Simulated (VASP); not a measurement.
# WSeS in VASP: a series of runs

The runs below take WSeS through single point, with PBE+D3(BJ).

All numbers are computed with VASP 6.6.1; they aren't measurements. Logs are shortened: lines on timing, memory, paths and dates and some standing lists are left out, and cuts for length are marked.

**1. The cell of the first run**

The cell holds a slab with vacuum, 3 atoms: a = 3.308 Å, b = 3.308 Å, c = 32.519 Å, α = 90.00°, β = 90.00°, γ = 120.00°.

**2. Single point, PBE+D3(BJ)**

INCAR

```
  PREC = Accurate
  ENCUT = 400
  EDIFF = 1E-6
  ISMEAR = 0
  SIGMA = 0.02
  LREAL = F
  LASPH = T
  NELM = 120
  ALGO = Normal
  ISIF = 2
  LWAVE = F
  LCHARG = T
  LDIPOL = T
  IDIPOL = 3
  DIPOL = 0.5 0.5 0.501
  GGA = PE
  IVDW = 12
  LELF = T
  LVHAR = T
  LVACPOTAV = T
  NBANDS = 20
  GGA_COMPAT = F
  NELMDL = -8
```

KPOINTS

```
Automatic mesh
0
Gamma
  12 12 1
```

POSCAR

```
WSeS
1.0
    3.3080000000      0.0000000000      0.0000000000
   -1.6540000000      2.8648120357      0.0000000000
    0.0000000000      0.0000000000     32.5189185860
Se W S
1 1 1
Direct
    0.6666666667      0.3333333333      0.4533569387
    0.3333333333      0.6666666667      0.5025183764
    0.6666666667      0.3333333333      0.5466564742
```

Potentials or basis: VASP PAW PBE potentials, release 64 (Se, W_sv, S).

On the command line:

```console
> cat potpaw_PBE.64/Se/POTCAR potpaw_PBE.64/W_sv/POTCAR potpaw_PBE.64/S/POTCAR > POTCAR
> mpirun -np 1 vasp_std > vasp.out
```

OUTCAR:

```text
PREC = Accurate
   ENCUT = 400
   EDIFF = 1E-6
   ISMEAR = 0
   LREAL = F
   LASPH = T
   NELM = 120
   ISIF = 2
   GGA = PE
   IVDW = 12
   NELMDL = -8
 IVDW          = 12

 ion  position               nearest neighbor table
   1  0.667  0.333  0.453-   2 2.49   2 2.49   2 2.49
   2  0.333  0.667  0.503-   3 2.39   3 2.39   3 2.39   1 2.49   1 2.49   1 2.49
   3  0.667  0.333  0.547-   2 2.39   2 2.39   2 2.39

  LATTYP: Found a hexagonal cell.
 ALAT       =     3.3080000000
 C/A-ratio  =     9.8303865133

  Lattice vectors:

 A1 = (   3.3080000000,   0.0000000000,   0.0000000000)
 A2 = (  -1.6540000000,   2.8648120357,   0.0000000000)
 A3 = (   0.0000000000,   0.0000000000,  32.5189185860)

Analysis of symmetry for initial positions (statically):
=====================================================================
 Subroutine PRICEL returns:
 Original cell was already a primitive cell.

 Routine SETGRP: Setting up the symmetry group for a
 hexagonal supercell.

 Subroutine GETGRP returns: Found  6 space group operations
 (whereof  6 operations were pure point group operations)
 out of a pool of 24 trial point group operations.

The static configuration has the point symmetry C_3v.

Analysis of symmetry for dynamics (positions and initial velocities):
=====================================================================
 Subroutine PRICEL returns:
 Original cell was already a primitive cell.

 Routine SETGRP: Setting up the symmetry group for a
 hexagonal supercell.

 Subroutine GETGRP returns: Found  6 space group operations
 (whereof  6 operations were pure point group operations)
 out of a pool of 24 trial point group operations.

The dynamic configuration has the point symmetry C_3v.

 Subroutine INISYM returns: Found  6 space group operations
 (whereof  6 operations are pure point group operations),
 and found     1 'primitive' translations

----------------------------------------------------------------------------------------

                                     Primitive cell

  volume of cell :     308.1752

  direct lattice vectors                    reciprocal lattice vectors
     3.308000000  0.000000000  0.000000000     0.302297461  0.174531520  0.000000000
    -1.654000000  2.864812036  0.000000000     0.000000000  0.349063041  0.000000000
     0.000000000  0.000000000 32.518918586     0.000000000  0.000000000  0.030751330

  length of vectors
     3.308000000  3.308000000 32.518918586     0.349063041  0.349063041  0.030751330

  position of ions in fractional coordinates (direct lattice)
     0.666666667  0.333333333  0.453356939
     0.333333333  0.666666667  0.502518376
     0.666666667  0.333333333  0.546656474

  ion indices of the primitive-cell ions
   primitive index   ion index
                 1           1
                 2           2
                 3           3

----------------------------------------------------------------------------------------

 KPOINTS: Automatic mesh

Automatic generation of k-mesh.
 Grid dimensions read from file:
 generate k-points for:   12   12    1

 Generating k-lattice:

  Cartesian coordinates                     Fractional coordinates (reciprocal lattice)
     0.025191455  0.014544293  0.000000000     0.083333333  0.000000000  0.000000000
     0.000000000  0.029088587  0.000000000     0.000000000  0.083333333  0.000000000
     0.000000000  0.000000000  0.030751330     0.000000000  0.000000000  1.000000000

  Length of vectors
     0.029088587  0.029088587  0.030751330

  Shift w.r.t. Gamma in fractional coordinates (k-lattice)
     0.000000000  0.000000000  0.000000000

 Subroutine IBZKPT returns following result:
 ===========================================

 Found     19 irreducible k-points:

 Following reciprocal coordinates:
            Coordinates               Weight
  0.000000  0.000000  0.000000      1.000000
  0.083333  0.000000  0.000000      6.000000
  0.166667  0.000000  0.000000      6.000000
  0.250000 -0.000000  0.000000      6.000000
  0.333333 -0.000000  0.000000      6.000000
  0.416667 -0.000000  0.000000      6.000000
[... 11 lines left out ...]
  0.333333  0.250000  0.000000     12.000000
  0.333333  0.333333  0.000000      2.000000
   k-points           NKPTS =     19   k-points in BZ     NKDIM =     19   number of bands    NBANDS=     20
   number of dos      NEDOS =    301   number of ions     NIONS =      3
   total plane-waves  NPLWV = 124416
   dimension x,y,z NGX =    24 NGY =   24 NGZ =  216
   dimension x,y,z NGXF=    48 NGYF=   48 NGZF=  432
   ions per type =               1   1   1
   NGX,Y,Z   is equivalent  to a cutoff of  12.06, 12.06, 11.04 a.u.
   NGXF,Y,Z  is equivalent  to a cutoff of  24.12, 24.12, 22.09 a.u.
 SYSTEM =  unknown system
   PREC   = accura    normal or accurate (medium, high low for compatibility)
   ISTART =      0    job   : 0-new  1-cont  2-samecut
   ICHARG =      2    charge: 1-file 2-atom 10-const
   ISPIN  =      1    spin polarized calculation?
   LNONCOLLINEAR =      F non collinear calculations
   LSORBIT =      F    spin-orbit coupling
   LASPH  =      T    aspherical Exc in radial PAW
   ENCUT  =  400.0 eV  29.40 Ry    5.42 a.u.   5.39  5.39 53.03*2*pi/ulx,y,z
   NELM   =    120;   NELMIN=  2; NELMDL= -8     # of ELM steps
   EDIFF  = 0.1E-05   stopping-criterion for ELM
   LREAL  =      F    real-space projection
[... 7 lines left out ...]
   TEBEG  =    0.0;   TEEND  =   0.0 temperature during run
   PSTRESS=    0.0 pullay stress
   NELECT =      26.0000    total number of electrons
   NUPDOWN=      -1.0000    fix difference up-down
   EMIN   =  10.00;   EMAX   =-10.00  energy-range for DOS
   EFERMI =   0.00;   METHOD = LEGACY
   ISMEAR =     0;   SIGMA  =   0.02  broadening in eV -4-tet -1-fermi 0-gaus
   EFERMI_NEDOS =   21; number of points for ismear=-14 and -15
   IALGO  =     38    algorithm
   IMIX   =      4    mixing-type and parameters
     AMIX     =   0.40;   BMIX     =  1.00
     AMIX_MAG =   1.60;   BMIX_MAG =  1.00
  volume/ion in A,a.u.               =     102.73       693.22
  Fermi-wavevector in a.u.,A,eV,Ry     =   0.718015  1.356851  7.014418  0.515545
  Thomas-Fermi vector in A             =   1.806844
   LORBIT       =      0    0 simple, 1 ext, 2 COOP (PROOUT), +10 PAW based schemes
   GGA     = PE    functional components
   LHFCALC =     F    Hartree Fock is set to
   AEXX    =    0.0000 exact exchange contribution
   IVDW    =    12    specifies the selected vdW correction
   LEPSILON=     F    determine dielectric tensor
   LRPA    =     F    only Hartree local field effects (RPA)
 non-spin polarized calculation
 Gauss-broadening in eV      SIGMA  =   0.02
  energy-cutoff  :      400.00
  volume of cell :      308.18
 maximum number of plane-waves:      5699
 NGX is ok and might be reduce to    24
   NGX = 11   NGY = 11   NGZ =107

 number of electron      25.9999993 magnetization

 dipolmoment           0.000000      0.000000      0.033096 electrons x Angstroem

 Free energy of the ion-electron system (eV)
  ---------------------------------------------------
  ext. energy  EPLUGINS =         0.00000000
  ---------------------------------------------------
  free energy    TOTEN  =       -22.43796847 eV

  energy without entropy =      -22.43796847  energy(sigma->0) =      -22.43796847

 E-fermi :  -2.7537     XC(G=0):  -2.3640

 val. band max:       -2.9547551441   @ k =   0.0000   0.0000   0.0000
 cond. band min:      -2.1830858553   @ k =   0.3333   0.3333   0.0000
 fundamental gap:      0.7716692888
 Fermi energy:        -2.7536751066

 k-point     1 :       0.0000    0.0000    0.0000
  band No.  band energies     occupation
      1     -77.3744      2.00000
      2     -41.5948      2.00000
      3     -41.5511      2.00000
      4     -41.5511      2.00000
      5     -18.2830      2.00000
      6     -16.4338      2.00000
[... 12 lines left out ...]
     19       1.7163      0.00000
     20       2.0856      0.00000

 k-point     2 :       0.0833    0.0000    0.0000
  band No.  band energies     occupation
      1     -77.3737      2.00000
      2     -41.5918      2.00000
      3     -41.5670      2.00000
      4     -41.5548      2.00000
      5     -18.1796      2.00000
      6     -16.3987      2.00000
[... 12 lines left out ...]
     19       1.9829      0.00000
     20       2.2200      0.00000

 k-point     3 :       0.1667    0.0000    0.0000
  band No.  band energies     occupation
      1     -77.3719      2.00000
      2     -41.6103      2.00000
      3     -41.5836      2.00000
      4     -41.5648      2.00000
      5     -17.8852      2.00000
      6     -16.2996      2.00000
[... 12 lines left out ...]
     19       2.5351      0.00000
     20       2.6150      0.00000

 k-point     4 :       0.2500   -0.0000    0.0000
  band No.  band energies     occupation
      1     -77.3694      2.00000
      2     -41.6689      2.00000
      3     -41.5785      2.00000
      4     -41.5724      2.00000
      5     -17.4494      2.00000
      6     -16.1561      2.00000
[... 12 lines left out ...]
     19       3.1189      0.00000
     20       3.2115      0.00000

 k-point     5 :       0.3333   -0.0000    0.0000
  band No.  band energies     occupation
      1     -77.3670      2.00000
      2     -41.7268      2.00000
      3     -41.5922      2.00000
      4     -41.5612      2.00000
      5     -16.9609      2.00000
      6     -16.0014      2.00000
[... 12 lines left out ...]
     19       3.4782      0.00000
     20       3.8640      0.00000
[... 238 lines left out ...]
      6     -15.7739      2.00000
[... 12 lines left out ...]
     19       5.1068      0.00000
     20       5.3352      0.00000

 k-point    17 :       0.2500    0.2500    0.0000
  band No.  band energies     occupation
      1     -77.3645      2.00000
      2     -41.7417      2.00000
      3     -41.6493      2.00000
      4     -41.5499      2.00000
      5     -16.4181      2.00000
      6     -15.8132      2.00000
[... 12 lines left out ...]
     19       4.4793      0.00000
     20       4.7608      0.00000

 k-point    18 :       0.3333    0.2500    0.0000
  band No.  band energies     occupation
      1     -77.3636      2.00000
      2     -41.7450      2.00000
      3     -41.6722      2.00000
      4     -41.5458      2.00000
      5     -16.1979      2.00000
      6     -15.7380      2.00000
[... 12 lines left out ...]
     19       4.1393      0.00000
     20       5.4862      0.00000

 k-point    19 :       0.3333    0.3333    0.0000
  band No.  band energies     occupation
      1     -77.3633      2.00000
      2     -41.7293      2.00000
      3     -41.6976      2.00000
      4     -41.5443      2.00000
      5     -16.1181      2.00000
      6     -15.7064      2.00000
[... 12 lines left out ...]
     19       3.3098      0.00000
     20       5.8225      0.00000

------------------------ aborting loop because EDIFF is reached ----------------------------------------

 Edisp (eV)   -0.94151

 E8    (eV) :    -0.4362

  FORCE on cell =-STRESS in cart. coord.  units (eV):
  Direction    XX          YY          ZZ          XY          YZ          ZX
  --------------------------------------------------------------------------------------
  -------------------------------------------------------------------------------------
  Total      -0.36298    -0.36298     5.14181     0.00000     0.00000     0.00000
  in kB      -1.88711    -1.88711    26.73183     0.00000     0.00000     0.00000
  external pressure =        7.65 kB  Pullay stress =        0.00 kB

 VOLUME and BASIS-vectors are now :
 -----------------------------------------------------------------------------
  energy-cutoff  :      400.00
  volume of cell :      308.18
      direct lattice vectors                 reciprocal lattice vectors
     3.308000000  0.000000000  0.000000000     0.302297461  0.174531520  0.000000000
    -1.654000000  2.864812036  0.000000000     0.000000000  0.349063041  0.000000000
     0.000000000  0.000000000 32.518918586     0.000000000  0.000000000  0.030751330

 POSITION                                       TOTAL-FORCE (eV/Angst)
 -----------------------------------------------------------------------------------
      1.65400      0.95494     14.74268        -0.000000      0.000000     -1.806416
     -0.00000      1.90987     16.34135        -0.000000      0.000000      0.217716
      1.65400      0.95494     17.77668         0.000000     -0.000000      1.588700
 -----------------------------------------------------------------------------------
    total drift:                                0.000000     -0.000000     -0.000733

  FREE ENERGIE OF THE ION-ELECTRON SYSTEM (eV)
  ---------------------------------------------------
  free  energy   TOTEN  =       -23.3794748094 eV

  energy  without entropy=      -23.3794748094  energy(sigma->0) =      -23.37947481

 vacuum level on the upper side and lower side of the slab         2.520         1.888
```

It took 2.9 min on 1 thread of AMD EPYC (Zen 3), shared host; peak memory 0.36 GiB.

What came out:

```yaml
Free_energy: -23.3795 eV
Largest_force: 1.806 eV/Å
Band_gap_on_the_k_mesh: 0.77 eV (least direct gap 1.31 eV)
Dispersion_energy_per_atom: -0.314 eV
```

Forces in eV/Å, atoms in the order of the input:
```
Se   0.000  0.000 -1.806
W    0.000  0.000  0.218
S    0.000  0.000  1.589
```

Levels at points of the mesh, in eV from the valence-band top:
| k point | band 11 | band 12 | band 13 | band 14 | band 15 | band 16 |
| --- | --- | --- | --- | --- | --- | --- |
| (0.00, 0.00, 0.00) | -2.18 | -2.13 | 0.00 | 2.43 | 2.43 | 2.90 |
| (0.50, 0.00, 0.00) | -2.13 | -1.88 | -1.26 | 1.89 | 2.29 | 3.55 |

Caveat: spin-orbit coupling is left out, which moves the levels of the heavy elements.

(Continued in part 2 of 2.)

The gap in the log of VASP goes by the Fermi energy; the results here count the filled bands.